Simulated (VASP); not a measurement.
# VW7O24 (a cell with a defect) in VASP: single point with PBE

Aim: the single point of VW7O24 (a cell with a defect) with PBE.

All numbers are computed with VASP 6.6.1; they aren't measurements. Logs are shortened: lines on timing, memory, paths and dates and some standing lists are left out, and cuts for length are marked.

**1. The structure**

The cell holds a defect, 32 atoms: a = 7.612 Å, b = 7.612 Å, c = 7.612 Å, α = 90.00°, β = 90.00°, γ = 90.00°.

**2. Single point, PBE**

File INCAR:

```
SYSTEM = VW7O24
PREC = Accurate ; ENCUT = 520
EDIFF = 1E-6 ; ISMEAR = -1
SIGMA = 0.01 ; LREAL = Auto
LASPH = .TRUE. ; NELM = 100
ALGO = Fast ; ISIF = 2
LWAVE = .FALSE. ; LCHARG = .FALSE.
GGA = PE ; NBANDS = 150
NELECT = 256.0
```

File KPOINTS:

```
regular mesh
0
G
  3 3 3
  0 0 0
```

File POSCAR:

```
VW7O24
1.0
    7.6124095000      0.0000000000      0.0000000000
    0.0000000000      7.6124095000      0.0000000000
    0.0000000000      0.0000000000      7.6124095000
V W O
1 7 24
Direct
    0.0000000000      0.0000000000      0.0000000000
    0.0000000000      0.0000000000      0.5000000000
    0.0000000000      0.5000000000      0.0000000000
    0.0000000000      0.5000000000      0.5000000000
    0.5000000000      0.0000000000      0.0000000000
    0.5000000000      0.0000000000      0.5000000000
    0.5000000000      0.5000000000      0.0000000000
    0.5000000000      0.5000000000      0.5000000000
    0.0000000000      0.0000000000      0.2493027979
    0.0000000000      0.0000000000      0.7506972021
    0.0000000000      0.5000000000      0.2511183331
    0.0000000000      0.5000000000      0.7488816669
    0.5000000000      0.0000000000      0.2511183331
    0.5000000000      0.0000000000      0.7488816669
    0.5000000000      0.5000000000      0.2505806269
    0.5000000000      0.5000000000      0.7494193731
    0.0000000000      0.2493027979      0.0000000000
    0.0000000000      0.2511183331      0.5000000000
    0.0000000000      0.7506972021      0.0000000000
    0.0000000000      0.7488816669      0.5000000000
    0.5000000000      0.2511183331      0.0000000000
    0.5000000000      0.2505806269      0.5000000000
    0.5000000000      0.7488816669      0.0000000000
    0.5000000000      0.7494193731      0.5000000000
    0.2493027979      0.0000000000      0.0000000000
    0.2511183331      0.0000000000      0.5000000000
    0.2511183331      0.5000000000      0.0000000000
    0.2505806269      0.5000000000      0.5000000000
    0.7506972021      0.0000000000      0.0000000000
    0.7488816669      0.0000000000      0.5000000000
    0.7488816669      0.5000000000      0.0000000000
    0.7494193731      0.5000000000      0.5000000000
```

Potentials or basis: VASP PAW PBE potentials, release 64 (V_sv, W_sv, O).

On the command line:

```
$ cat potpaw_PBE.64/V_sv/POTCAR potpaw_PBE.64/W_sv/POTCAR potpaw_PBE.64/O/POTCAR > POTCAR
$ mpirun -np 1 vasp_std > vasp.out
```

OUTCAR:

```text
SYSTEM = VW7O24
   PREC = Accurate
   ENCUT = 520
   EDIFF = 1E-6
   ISMEAR = -1
   LREAL = Auto
   LASPH = .TRUE.
   NELM = 100
   ISIF = 2
   GGA = PE
   NELECT = 256.0

 ion  position               nearest neighbor table
   1  0.000  0.000  0.000-   9 1.90  10 1.90  17 1.90  19 1.90  25 1.90  29 1.90
   2  0.000  0.000  0.500-   9 1.91  10 1.91  18 1.91  20 1.91  26 1.91  30 1.91
   3  0.000  0.500  0.000-  17 1.91  19 1.91  11 1.91  12 1.91  27 1.91  31 1.91
   4  0.000  0.500  0.500-  11 1.89  12 1.89  18 1.89  20 1.89  28 1.91  32 1.91
   5  0.500  0.000  0.000-  25 1.91  29 1.91  21 1.91  23 1.91  13 1.91  14 1.91
   6  0.500  0.000  0.500-  13 1.89  14 1.89  26 1.89  30 1.89  22 1.91  24 1.91
   7  0.500  0.500  0.000-  21 1.89  23 1.89  27 1.89  31 1.89  15 1.91  16 1.91
   8  0.500  0.500  0.500-  15 1.90  16 1.90  22 1.90  24 1.90  28 1.90  32 1.90
   9  0.000  0.000  0.249-   1 1.90   2 1.91
  10  0.000  0.000  0.751-   1 1.90   2 1.91
  11  0.000  0.500  0.251-   4 1.89   3 1.91
  12  0.000  0.500  0.749-   4 1.89   3 1.91
  13  0.500  0.000  0.251-   6 1.89   5 1.91
  14  0.500  0.000  0.749-   6 1.89   5 1.91
[... 16 lines left out ...]
  31  0.749  0.500  0.000-   7 1.89   3 1.91
  32  0.749  0.500  0.500-   8 1.90   4 1.91

  LATTYP: Found a simple cubic cell.
 ALAT       =     7.6124095000

  Lattice vectors:

 A1 = (   7.6124095000,   0.0000000000,   0.0000000000)
 A2 = (   0.0000000000,   7.6124095000,   0.0000000000)
 A3 = (   0.0000000000,   0.0000000000,   7.6124095000)

Analysis of symmetry for initial positions (statically):
=====================================================================
 Subroutine PRICEL returns:
 Original cell was already a primitive cell.

 Routine SETGRP: Setting up the symmetry group for a
 simple cubic supercell.

 Subroutine GETGRP returns: Found 48 space group operations
 (whereof 48 operations were pure point group operations)
 out of a pool of 48 trial point group operations.

The static configuration has the point symmetry O_h .

Analysis of symmetry for dynamics (positions and initial velocities):
=====================================================================
 Subroutine PRICEL returns:
 Original cell was already a primitive cell.

 Routine SETGRP: Setting up the symmetry group for a
 simple cubic supercell.

 Subroutine GETGRP returns: Found 48 space group operations
 (whereof 48 operations were pure point group operations)
 out of a pool of 48 trial point group operations.

The dynamic configuration has the point symmetry O_h .

 Subroutine INISYM returns: Found 48 space group operations
 (whereof 48 operations are pure point group operations),
 and found     1 'primitive' translations

----------------------------------------------------------------------------------------

                                     Primitive cell

  volume of cell :     441.1298

  direct lattice vectors                    reciprocal lattice vectors
     7.612409500  0.000000000  0.000000000     0.131364452  0.000000000  0.000000000
     0.000000000  7.612409500  0.000000000     0.000000000  0.131364452  0.000000000
     0.000000000  0.000000000  7.612409500     0.000000000  0.000000000  0.131364452

  length of vectors
     7.612409500  7.612409500  7.612409500     0.131364452  0.131364452  0.131364452

  position of ions in fractional coordinates (direct lattice)
     0.000000000  0.000000000  0.000000000
     0.000000000  0.000000000  0.500000000
     0.000000000  0.500000000  0.000000000
     0.000000000  0.500000000  0.500000000
     0.500000000  0.000000000  0.000000000
     0.500000000  0.000000000  0.500000000
[... 24 lines left out ...]
     0.748881667  0.500000000  0.000000000
     0.749419373  0.500000000  0.500000000

  ion indices of the primitive-cell ions
   primitive index   ion index
                 1           1
                 2           2
                 3           3
                 4           4
                 5           5
                 6           6
[... 24 lines left out ...]
                31          31
                32          32

----------------------------------------------------------------------------------------

 KPOINTS: regular mesh

Automatic generation of k-mesh.
 Grid dimensions read from file:
 generate k-points for:    3    3    3

 Generating k-lattice:

  Cartesian coordinates                     Fractional coordinates (reciprocal lattice)
     0.043788151  0.000000000  0.000000000     0.333333333  0.000000000  0.000000000
     0.000000000  0.043788151  0.000000000     0.000000000  0.333333333  0.000000000
     0.000000000  0.000000000  0.043788151     0.000000000  0.000000000  0.333333333

  Length of vectors
     0.043788151  0.043788151  0.043788151

  Shift w.r.t. Gamma in fractional coordinates (k-lattice)
     0.000000000  0.000000000  0.000000000

 Subroutine IBZKPT returns following result:
 ===========================================

 Found      4 irreducible k-points:

 Following reciprocal coordinates:
            Coordinates               Weight
  0.000000  0.000000  0.000000      1.000000
  0.333333  0.000000  0.000000      6.000000
  0.333333  0.333333  0.000000     12.000000
  0.333333  0.333333  0.333333      8.000000
   k-points           NKPTS =      4   k-points in BZ     NKDIM =      4   number of bands    NBANDS=    150
   number of dos      NEDOS =    301   number of ions     NIONS =     32
   total plane-waves  NPLWV = 216000
   dimension x,y,z NGX =    60 NGY =   60 NGZ =   60
   dimension x,y,z NGXF=   120 NGYF=  120 NGZF=  120
   ions per type =               1   7  24
   NGX,Y,Z   is equivalent  to a cutoff of  13.10, 13.10, 13.10 a.u.
   NGXF,Y,Z  is equivalent  to a cutoff of  26.21, 26.21, 26.21 a.u.
 SYSTEM =  VW7O24
   PREC   = accura    normal or accurate (medium, high low for compatibility)
   ISTART =      0    job   : 0-new  1-cont  2-samecut
   ICHARG =      2    charge: 1-file 2-atom 10-const
   ISPIN  =      1    spin polarized calculation?
   LNONCOLLINEAR =      F non collinear calculations
   LSORBIT =      F    spin-orbit coupling
   LASPH  =      T    aspherical Exc in radial PAW
   ENCUT  =  520.0 eV  38.22 Ry    6.18 a.u.  14.15 14.15 14.15*2*pi/ulx,y,z
   NELM   =    100;   NELMIN=  2; NELMDL= -5     # of ELM steps
   EDIFF  = 0.1E-05   stopping-criterion for ELM
   LREAL  =      T    real-space projection
   EDIFFG = 0.1E-04   stopping-criterion for IOM
   NSW    =      0    number of steps for IOM
[... 5 lines left out ...]
   TEBEG  =    0.0;   TEEND  =   0.0 temperature during run
   PSTRESS=    0.0 pullay stress
   NELECT =     256.0000    total number of electrons
   NUPDOWN=      -1.0000    fix difference up-down
   EMIN   =  10.00;   EMAX   =-10.00  energy-range for DOS
   EFERMI =   0.00;   METHOD = LEGACY
   ISMEAR =    -1;   SIGMA  =   0.01  broadening in eV -4-tet -1-fermi 0-gaus
   EFERMI_NEDOS =   21; number of points for ismear=-14 and -15
   IALGO  =     68    algorithm
   IMIX   =      4    mixing-type and parameters
     AMIX     =   0.40;   BMIX     =  1.00
     AMIX_MAG =   1.60;   BMIX_MAG =  1.00
  volume/ion in A,a.u.               =      13.79        93.03
  Fermi-wavevector in a.u.,A,eV,Ry     =   1.365524  2.580466 25.370183  1.864656
  Thomas-Fermi vector in A             =   2.491745
   LORBIT       =      0    0 simple, 1 ext, 2 COOP (PROOUT), +10 PAW based schemes
   GGA     = PE    functional components
   LHFCALC =     F    Hartree Fock is set to
   AEXX    =    0.0000 exact exchange contribution
   IVDW    =     0    specifies the selected vdW correction
   LEPSILON=     F    determine dielectric tensor
   LRPA    =     F    only Hartree local field effects (RPA)
 non-spin polarized calculation
 RMM-DIIS sequential band-by-band and
  energy-cutoff  :      520.00
  volume of cell :      441.13
 maximum number of plane-waves:     11884
 NGX is ok and might be reduce to    60
   NGX = 29   NGY = 29   NGZ = 29

 number of electron     256.0000122 magnetization

 Free energy of the ion-electron system (eV)
  ---------------------------------------------------
  ext. energy  EPLUGINS =         0.00000000
  ---------------------------------------------------
  free energy    TOTEN  =      -282.93334348 eV

  energy without entropy =     -282.93334333  energy(sigma->0) =     -282.93334340

 E-fermi :   1.9236     XC(G=0):  -9.6913

 val. band max:        1.7825848363   @ k =   0.0000   0.0000   0.0000
 cond. band min:       2.0617997518   @ k =   0.0000   0.0000   0.0000
 fundamental gap:      0.2792149155
 Fermi energy:         1.9235903640

 k-point     1 :       0.0000    0.0000    0.0000
  band No.  band energies     occupation
      1     -73.5175      2.00000
      2     -73.4133      2.00000
      3     -73.4133      2.00000
      4     -73.4133      2.00000
      5     -73.2598      2.00000
      6     -73.2598      2.00000
[... 132 lines left out ...]
    139       5.5229      0.00000
    140       5.5230      0.00000

 k-point     2 :       0.3333    0.0000    0.0000
  band No.  band energies     occupation
      1     -73.5175      2.00000
      2     -73.4133      2.00000
      3     -73.4133      2.00000
      4     -73.4133      2.00000
      5     -73.2598      2.00000
      6     -73.2598      2.00000
[... 132 lines left out ...]
    139       4.8008      0.00000
    140       5.5232      0.00000

 k-point     3 :       0.3333    0.3333    0.0000
  band No.  band energies     occupation
      1     -73.5175      2.00000
      2     -73.4133      2.00000
      3     -73.4133      2.00000
      4     -73.4133      2.00000
      5     -73.2598      2.00000
      6     -73.2598      2.00000
[... 132 lines left out ...]
    139       4.8282      0.00000
    140       5.0748      0.00000

 k-point     4 :       0.3333    0.3333    0.3333
  band No.  band energies     occupation
      1     -73.5175      2.00000
      2     -73.4133      2.00000
      3     -73.4133      2.00000
      4     -73.4133      2.00000
      5     -73.2598      2.00000
      6     -73.2598      2.00000
[... 132 lines left out ...]
    139       5.0647      0.00000
    140       5.0647      0.00000
 [bands above 140 left out]

------------------------ aborting loop because EDIFF is reached ----------------------------------------

  FORCE on cell =-STRESS in cart. coord.  units (eV):
  Direction    XX          YY          ZZ          XY          YZ          ZX
  --------------------------------------------------------------------------------------
  -------------------------------------------------------------------------------------
  Total       17.1975071     17.1975071     17.1975071     -0.0000000     -0.0000000      0.0000000
  in kB       62.4611033     62.4611033     62.4611033     -0.0000000     -0.0000000      0.0000000
  external PRESSURE =      62.4611033 kB  Pullay stress =       0.0000000 kB

 VOLUME and BASIS-vectors are now :
 -----------------------------------------------------------------------------
  energy-cutoff  :      520.00
  volume of cell :      441.13
      direct lattice vectors                 reciprocal lattice vectors
     7.612409500  0.000000000  0.000000000     0.131364452  0.000000000  0.000000000
     0.000000000  7.612409500  0.000000000     0.000000000  0.131364452  0.000000000
     0.000000000  0.000000000  7.612409500     0.000000000  0.000000000  0.131364452

 POSITION                                       TOTAL-FORCE (eV/Angst)
 -----------------------------------------------------------------------------------
      0.00000      0.00000      0.00000         0.000000      0.000000     -0.000000
      0.00000      0.00000      3.80620         0.000000      0.000000     -0.000000
      0.00000      3.80620      0.00000         0.000000      0.000000     -0.000000
      0.00000      3.80620      3.80620         0.000000      0.000000     -0.000000
      3.80620      0.00000      0.00000         0.000000      0.000000     -0.000000
      3.80620      0.00000      3.80620         0.000000      0.000000     -0.000000
[... 24 lines left out ...]
      5.70079      3.80620      0.00000         0.028743      0.000000     -0.000000
      5.70489      3.80620      3.80620         0.018139      0.000000     -0.000000
 -----------------------------------------------------------------------------------
    total drift:                                0.000000      0.000000      0.000000

  FREE ENERGIE OF THE ION-ELECTRON SYSTEM (eV)
  ---------------------------------------------------
  free  energy   TOTEN  =      -282.9333434780 eV

  energy  without entropy=     -282.9333433274  energy(sigma->0) =     -282.93334340
```

Run time: 6.7 min. Hardware: 1 thread of Intel Xeon 6975P-C (Granite Rapids), shared host; peak memory 0.57 GiB.

Results:

| Quantity | Value |
| --- | --- |
| Free energy | -282.9333 eV |
| Largest force | 0.128 eV/Å |
| Band gap on the k mesh | 0.28 eV, direct |

Forces in eV/Å, atoms in the order of the input:
```
V    0.000  0.000  0.000
W    0.000  0.000  0.000
W    0.000  0.000  0.000
W    0.000  0.000  0.000
W    0.000  0.000  0.000
W    0.000  0.000  0.000
W    0.000  0.000  0.000
W    0.000  0.000  0.000
O    0.000  0.000 -0.128
O    0.000  0.000  0.128
O    0.000  0.000 -0.029
O    0.000  0.000  0.029
O    0.000  0.000 -0.029
O    0.000  0.000  0.029
O    0.000  0.000 -0.018
O    0.000  0.000  0.018
O    0.000 -0.128  0.000
O    0.000 -0.029  0.000
O    0.000  0.128  0.000
O    0.000  0.029  0.000
O    0.000 -0.029  0.000
O    0.000 -0.018  0.000
O    0.000  0.029  0.000
O    0.000  0.018  0.000
O   -0.128  0.000  0.000
O   -0.029  0.000  0.000
O   -0.029  0.000  0.000
O   -0.018  0.000  0.000
O    0.128  0.000  0.000
O    0.029  0.000  0.000
O    0.029  0.000  0.000
O    0.018  0.000  0.000
```

Caveat: the cell carries a net charge on a neutralising background, which shifts energy and pressure; the cell is charged against a uniform background, so pressure and absolute levels hang on convention; spin-orbit coupling is left out, which moves the levels of the heavy elements.
